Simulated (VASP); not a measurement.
# HgPt (P4/mmm) in VASP: single point with r2SCAN

Aim: the single point of HgPt with r2SCAN.

Program: VASP 6.6.1. These are calculated values, not measurements. Logs are shortened: lines on timing, memory, paths and dates and some standing lists are left out, and cuts for length are marked.

### Step 1. The cell of the first run

It takes space group P4/mmm (No. 123, tetragonal). Conventional cell: a = 2.971 Å, b = 2.971 Å, c = 3.825 Å, α = 90.00°, β = 90.00°, γ = 90.00°. Within 3.9 Å of Hg (site symmetry 4/mmm) lie 8 Pt at 2.84 Å and 6 Hg at 2.97 to 3.83 Å. Pt (site symmetry 4/mmm) has 8 Hg at 2.84 Å and 6 Pt at 2.97 to 3.83 Å within 3.9 Å.

### Step 2. Single point, r2SCAN

The input, POSCAR:

```
HgPt
1.0
    2.9710000000      0.0000000000      0.0000000000
    0.0000000000      2.9710000000      0.0000000000
    0.0000000000      0.0000000000      3.8250000000
Hg Pt
1 1
Direct
    0.0000000000      0.0000000000      0.0000000000
    0.5000000000      0.5000000000      0.5000000000
```

The input, INCAR.step1:

```
ALGO     = Normal         # electronic algorithm
EDIFF    = 1E-5           # SCF threshold, eV
ENCUT    = 630            # plane-wave cutoff, eV
GGA      = PE             # functional
GGA_COMPAT= False        
ISMEAR   = 0              # smearing method
LASPH    = True           # aspherical terms in the spheres
LCHARG   = False          # write CHGCAR
LREAL    = False          # projectors in reciprocal space
LWAVE    = True           # write WAVECAR
NBANDS   = 26             # bands
NELM     = 120            # most SCF steps
PREC     = Accurate       # precision mode
SIGMA    = 0.15           # smearing width, eV
```

The input, INCAR.step2:

```
ALGO     = Normal         # electronic algorithm
EDIFF    = 1E-6           # SCF threshold, eV
ENCUT    = 630            # plane-wave cutoff, eV
GGA_COMPAT= False        
ISIF     = 2              # what is computed and relaxed
ISMEAR   = 0              # smearing method
ISTART   = 1            
LASPH    = True           # aspherical terms in the spheres
LCHARG   = False          # write CHGCAR
LMIXTAU  = True         
LREAL    = False          # projectors in reciprocal space
LWAVE    = False          # write WAVECAR
METAGGA  = R2SCAN         # meta-GGA
NBANDS   = 26             # bands
NELM     = 120            # most SCF steps
PREC     = Accurate       # precision mode
SIGMA    = 0.15           # smearing width, eV
```

The input, KPOINTS:

```
k-points
0
Gamma
  16 16 12
```

Potentials or basis: VASP PAW PBE potentials, release 64 (Hg_sv_GW, Pt_sv_GW).

Launch:

```bash
cat potpaw_PBE.64/Hg_sv_GW/POTCAR potpaw_PBE.64/Pt_sv_GW/POTCAR > POTCAR
cp INCAR.step1 INCAR
mpirun -np 1 vasp_std > vasp.out
cp INCAR.step2 INCAR
mpirun -np 1 vasp_std > vasp.out
```

OUTCAR:

```text
EDIFF = 1E-6
   ENCUT = 630
   ISIF = 2
   ISMEAR = 0
   ISTART = 1
   LASPH = True
   LREAL = False
   METAGGA = R2SCAN
   NELM = 120
   PREC = Accurate

 ion  position               nearest neighbor table
   1  0.000  0.000  0.000-   2 2.84   2 2.84   2 2.84   2 2.84   2 2.84   2 2.84   2 2.84   2 2.84

   2  0.500  0.500  0.500-   1 2.84   1 2.84   1 2.84   1 2.84   1 2.84   1 2.84   1 2.84   1 2.84

  LATTYP: Found a simple tetragonal cell.
 ALAT       =     2.9710000000
 C/A-ratio  =     1.2874453046

  Lattice vectors:

 A1 = (   2.9710000000,   0.0000000000,   0.0000000000)
 A2 = (   0.0000000000,   2.9710000000,   0.0000000000)
 A3 = (   0.0000000000,   0.0000000000,   3.8250000000)

Analysis of symmetry for initial positions (statically):
=====================================================================
 Subroutine PRICEL returns:
 Original cell was already a primitive cell.

 Routine SETGRP: Setting up the symmetry group for a
 simple tetragonal supercell.

 Subroutine GETGRP returns: Found 16 space group operations
 (whereof 16 operations were pure point group operations)
 out of a pool of 16 trial point group operations.

The static configuration has the point symmetry D_4h.

Analysis of symmetry for dynamics (positions and initial velocities):
=====================================================================
 Subroutine PRICEL returns:
 Original cell was already a primitive cell.

 Routine SETGRP: Setting up the symmetry group for a
 simple tetragonal supercell.

 Subroutine GETGRP returns: Found 16 space group operations
 (whereof 16 operations were pure point group operations)
 out of a pool of 16 trial point group operations.

The dynamic configuration has the point symmetry D_4h.

 Subroutine INISYM returns: Found 16 space group operations
 (whereof 16 operations are pure point group operations),
 and found     1 'primitive' translations

----------------------------------------------------------------------------------------

                                     Primitive cell

  volume of cell :      33.7627

  direct lattice vectors                    reciprocal lattice vectors
     2.971000000  0.000000000  0.000000000     0.336587008  0.000000000  0.000000000
     0.000000000  2.971000000  0.000000000     0.000000000  0.336587008  0.000000000
     0.000000000  0.000000000  3.825000000     0.000000000  0.000000000  0.261437908

  length of vectors
     2.971000000  2.971000000  3.825000000     0.336587008  0.336587008  0.261437908

  position of ions in fractional coordinates (direct lattice)
     0.000000000  0.000000000  0.000000000
     0.500000000  0.500000000  0.500000000

  ion indices of the primitive-cell ions
   primitive index   ion index
                 1           1
                 2           2

----------------------------------------------------------------------------------------

 KPOINTS: k-points

Automatic generation of k-mesh.
 Grid dimensions read from file:
 generate k-points for:   16   16   12

 Generating k-lattice:

  Cartesian coordinates                     Fractional coordinates (reciprocal lattice)
     0.021036688  0.000000000  0.000000000     0.062500000  0.000000000  0.000000000
     0.000000000  0.021036688  0.000000000     0.000000000  0.062500000  0.000000000
     0.000000000  0.000000000  0.021786492     0.000000000  0.000000000  0.083333333

  Length of vectors
     0.021036688  0.021036688  0.021786492

  Shift w.r.t. Gamma in fractional coordinates (k-lattice)
     0.000000000  0.000000000  0.000000000

 Subroutine IBZKPT returns following result:
 ===========================================

 Found    315 irreducible k-points:

 Following reciprocal coordinates:
            Coordinates               Weight
  0.000000  0.000000  0.000000      1.000000
  0.062500  0.000000  0.000000      4.000000
  0.125000  0.000000  0.000000      4.000000
  0.187500  0.000000  0.000000      4.000000
  0.250000  0.000000  0.000000      4.000000
  0.312500  0.000000  0.000000      4.000000
[... 16 lines left out ...]
  0.437500  0.125000  0.000000      8.000000
  0.500000  0.125000  0.000000      4.000000
 [... further k-points ...]
   k-points           NKPTS =    315   k-points in BZ     NKDIM =    315   number of bands    NBANDS=     26
   number of dos      NEDOS =    301   number of ions     NIONS =      2
   total plane-waves  NPLWV =  18432
   dimension x,y,z NGX =    24 NGY =   24 NGZ =   32
   dimension x,y,z NGXF=    48 NGYF=   48 NGZF=   64
   ions per type =               1   1
   NGX,Y,Z   is equivalent  to a cutoff of  13.43, 13.43, 13.91 a.u.
   NGXF,Y,Z  is equivalent  to a cutoff of  26.86, 26.86, 27.82 a.u.
 SYSTEM =  unknown system
   PREC   = accura    normal or accurate (medium, high low for compatibility)
   ISTART =      1    job   : 0-new  1-cont  2-samecut
   ICHARG =      0    charge: 1-file 2-atom 10-const
   ISPIN  =      1    spin polarized calculation?
   LNONCOLLINEAR =      F non collinear calculations
   LSORBIT =      F    spin-orbit coupling
   LASPH  =      T    aspherical Exc in radial PAW
   ENCUT  =  630.0 eV  46.30 Ry    6.80 a.u.   6.08  6.08  7.83*2*pi/ulx,y,z
   NELM   =    120;   NELMIN=  2; NELMDL=  0     # of ELM steps
   EDIFF  = 0.1E-05   stopping-criterion for ELM
   LREAL  =      F    real-space projection
   EDIFFG = 0.1E-04   stopping-criterion for IOM
   NSW    =      0    number of steps for IOM
   IBRION =     -1    ionic relax: 0-MD 1-quasi-New 2-CG
   NFREE  =      0    steps in history (QN), initial steepest desc. (CG)
   ISIF   =      2    stress and relaxation
   ISYM   =      2    0-nonsym 1-usesym 2-fastsym
   POTIM  = 0.5000    time-step for ionic-motion
   TEBEG  =    0.0;   TEEND  =   0.0 temperature during run
   PSTRESS=    0.0 pullay stress
   NELECT =      38.0000    total number of electrons
   NUPDOWN=      -1.0000    fix difference up-down
   EMIN   =  10.00;   EMAX   =-10.00  energy-range for DOS
   EFERMI =   0.00;   METHOD = LEGACY
   ISMEAR =     0;   SIGMA  =   0.15  broadening in eV -4-tet -1-fermi 0-gaus
   EFERMI_NEDOS =   21; number of points for ismear=-14 and -15
   IALGO  =     38    algorithm
   IMIX   =      4    mixing-type and parameters
     AMIX     =   0.40;   BMIX     =  1.00
     AMIX_MAG =   1.60;   BMIX_MAG =  1.00
  volume/ion in A,a.u.               =      16.88       113.92
  Fermi-wavevector in a.u.,A,eV,Ry     =   1.702905  3.218024 39.455342  2.899886
  Thomas-Fermi vector in A             =   2.782589
   LORBIT       =      0    0 simple, 1 ext, 2 COOP (PROOUT), +10 PAW based schemes
   METAGGA = R2SCAN    functional components
   LHFCALC =     F    Hartree Fock is set to
   AEXX    =    0.0000 exact exchange contribution
   IVDW    =     0    specifies the selected vdW correction
   LEPSILON=     F    determine dielectric tensor
   LRPA    =     F    only Hartree local field effects (RPA)
 non-spin polarized calculation
 Gauss-broadening in eV      SIGMA  =   0.15
  energy-cutoff  :      630.00
  volume of cell :       33.76
 maximum number of plane-waves:      1236
   NGX = 13   NGY = 13   NGZ = 15

 number of electron      38.0000007 magnetization

 Free energy of the ion-electron system (eV)
  ---------------------------------------------------
  ext. energy  EPLUGINS =         0.00000000
  ---------------------------------------------------
  free energy    TOTEN  =      -100.68746228 eV

  energy without entropy =     -100.68130461  energy(sigma->0) =     -100.68438344

 E-fermi :   9.4172     XC(G=0): -14.4100

 val. band max:        9.4138211877   @ k =   0.3125   0.3125   0.4167
 cond. band min:       9.4236006994   @ k =   0.4375   0.1250   0.5000
 fundamental gap:      0.0097795117
 Fermi energy:         9.4172442316

 k-point     1 :       0.0000    0.0000    0.0000
  band No.  band energies     occupation
      1    -108.4192      2.00000
      2     -90.7077      2.00000
      3     -56.1556      2.00000
      4     -56.1556      2.00000
      5     -56.1480      2.00000
      6     -44.3768      2.00000
[... 18 lines left out ...]
     25      26.0391      0.00000
     26      27.6368      0.00000

 k-point     2 :       0.0625    0.0000    0.0000
  band No.  band energies     occupation
      1    -108.4192      2.00000
      2     -90.7075      2.00000
      3     -56.1579      2.00000
      4     -56.1555      2.00000
      5     -56.1478      2.00000
      6     -44.3764      2.00000
[... 18 lines left out ...]
     25      26.2977      0.00000
     26      27.2782      0.00000

 k-point     3 :       0.1250    0.0000    0.0000
  band No.  band energies     occupation
      1    -108.4190      2.00000
      2     -90.7070      2.00000
      3     -56.1642      2.00000
      4     -56.1550      2.00000
      5     -56.1472      2.00000
      6     -44.3754      2.00000
[... 18 lines left out ...]
     25      26.2079      0.00000
     26      26.9094      0.00000

 k-point     4 :       0.1875    0.0000    0.0000
  band No.  band energies     occupation
      1    -108.4187      2.00000
      2     -90.7063      2.00000
      3     -56.1737      2.00000
      4     -56.1542      2.00000
      5     -56.1463      2.00000
      6     -44.3739      2.00000
[... 18 lines left out ...]
     25      25.2204      0.00000
     26      26.8153      0.00000

 k-point     5 :       0.2500    0.0000    0.0000
  band No.  band energies     occupation
      1    -108.4184      2.00000
      2     -90.7053      2.00000
      3     -56.1849      2.00000
      4     -56.1534      2.00000
      5     -56.1452      2.00000
      6     -44.3721      2.00000
[... 18 lines left out ...]
     25      25.0220      0.00000
     26      26.5413      0.00000

 k-point     6 :       0.3125    0.0000    0.0000
  band No.  band energies     occupation
      1    -108.4180      2.00000
      2     -90.7045      2.00000
      3     -56.1961      2.00000
      4     -56.1525      2.00000
      5     -56.1442      2.00000
      6     -44.3821      2.00000
[... 427 lines left out ...]
 k-point    21 :       0.3125    0.1250    0.0000
  band No.  band energies     occupation
      1    -108.4178      2.00000
      2     -90.7038      2.00000
      3     -56.1955      2.00000
      4     -56.1611      2.00000
      5     -56.1434      2.00000
      6     -44.3803      2.00000
[... 18 lines left out ...]
     25      24.5178      0.00000
     26      25.9980      0.00000

 k-point    22 :       0.3750    0.1250    0.0000
  band No.  band energies     occupation
      1    -108.4175      2.00000
      2     -90.7031      2.00000
      3     -56.2049      2.00000
      4     -56.1603      2.00000
      5     -56.1426      2.00000
      6     -44.4010      2.00000
[... 18 lines left out ...]
     25      23.2334      0.00000
     26      24.9607      0.00000

 k-point    23 :       0.4375    0.1250    0.0000
  band No.  band energies     occupation
      1    -108.4173      2.00000
      2     -90.7027      2.00000
      3     -56.2113      2.00000
      4     -56.1598      2.00000
      5     -56.1420      2.00000
      6     -44.4147      2.00000
[... 18 lines left out ...]
     25      22.1874      0.00000
     26      24.1216      0.00000

 k-point    24 :       0.5000    0.1250    0.0000
  band No.  band energies     occupation
      1    -108.4173      2.00000
      2     -90.7025      2.00000
      3     -56.2135      2.00000
      4     -56.1597      2.00000
      5     -56.1418      2.00000
      6     -44.4196      2.00000
[... 18 lines left out ...]
     25      22.6464      0.00000
     26      23.6481      0.00000

 [... further k-points ...]

------------------------ aborting loop because EDIFF is reached ----------------------------------------

  FORCE on cell =-STRESS in cart. coord.  units (eV):
  Direction    XX          YY          ZZ          XY          YZ          ZX
  --------------------------------------------------------------------------------------
  -------------------------------------------------------------------------------------
  Total        1.4563407      1.4563407      1.6058012      0.0000000      0.0000000      0.0000000
  in kB       69.1093529     69.1093529     76.2018690      0.0000000      0.0000000      0.0000000
  external PRESSURE =      71.4735249 kB  Pullay stress =       0.0000000 kB

 VOLUME and BASIS-vectors are now :
 -----------------------------------------------------------------------------
  energy-cutoff  :      630.00
  volume of cell :       33.76
      direct lattice vectors                 reciprocal lattice vectors
     2.971000000  0.000000000  0.000000000     0.336587008  0.000000000  0.000000000
     0.000000000  2.971000000  0.000000000     0.000000000  0.336587008  0.000000000
     0.000000000  0.000000000  3.825000000     0.000000000  0.000000000  0.261437908

 POSITION                                       TOTAL-FORCE (eV/Angst)
 -----------------------------------------------------------------------------------
      0.00000      0.00000      0.00000         0.000000      0.000000      0.000000
      1.48550      1.48550      1.91250         0.000000      0.000000      0.000000
 -----------------------------------------------------------------------------------
    total drift:                                0.000000      0.000000     -0.000000

  FREE ENERGIE OF THE ION-ELECTRON SYSTEM (eV)
  ---------------------------------------------------
  free  energy   TOTEN  =      -100.6874622782 eV

  energy  without entropy=     -100.6813046060  energy(sigma->0) =     -100.68438344
```

Run time: 5.3 min. Hardware: 1 thread of Intel Xeon 6975P-C (Granite Rapids), shared host; peak memory 0.53 GiB.

Results:

```yaml
Free_energy: -100.6875 eV
Pressure: 7.1 GPa
Band_gap_on_the_k_mesh: zero (bands 19 and 20 overlap by 4.27 eV)
```

Levels at points of the mesh, in eV from the Fermi level:
| k point | band 16 | band 17 | band 18 | band 19 | band 20 | band 21 | band 22 | band 23 |
| --- | --- | --- | --- | --- | --- | --- | --- | --- |
| (0.00, 0.00, 0.00) | -3.26 | -1.33 | -1.33 | -1.09 | 1.69 | 7.09 | 8.72 | 8.72 |
| (0.50, 0.00, 0.00) | -4.10 | -3.70 | -2.64 | -1.91 | 0.80 | 9.27 | 10.25 | 10.67 |
| (0.50, 0.50, 0.00) | -1.72 | -1.67 | -0.10 | -0.09 | -0.09 | 4.24 | 5.57 | 9.89 |
| (0.00, 0.00, 0.50) | -4.67 | -2.57 | -2.43 | -2.43 | -1.27 | 14.11 | 14.11 | 14.90 |
| (0.50, 0.00, 0.50) | -1.78 | -1.76 | -1.33 | -1.23 | -1.16 | 2.79 | 3.28 | 13.60 |
| (0.50, 0.50, 0.50) | -4.70 | -1.88 | -0.09 | 1.82 | 5.32 | 6.23 | 6.23 | 6.37 |

Caveat: the cell stands under pressure; the PAW data sets were made with another functional, which shifts forces and pressure a little; spin-orbit coupling is left out, which moves the levels of the heavy elements.
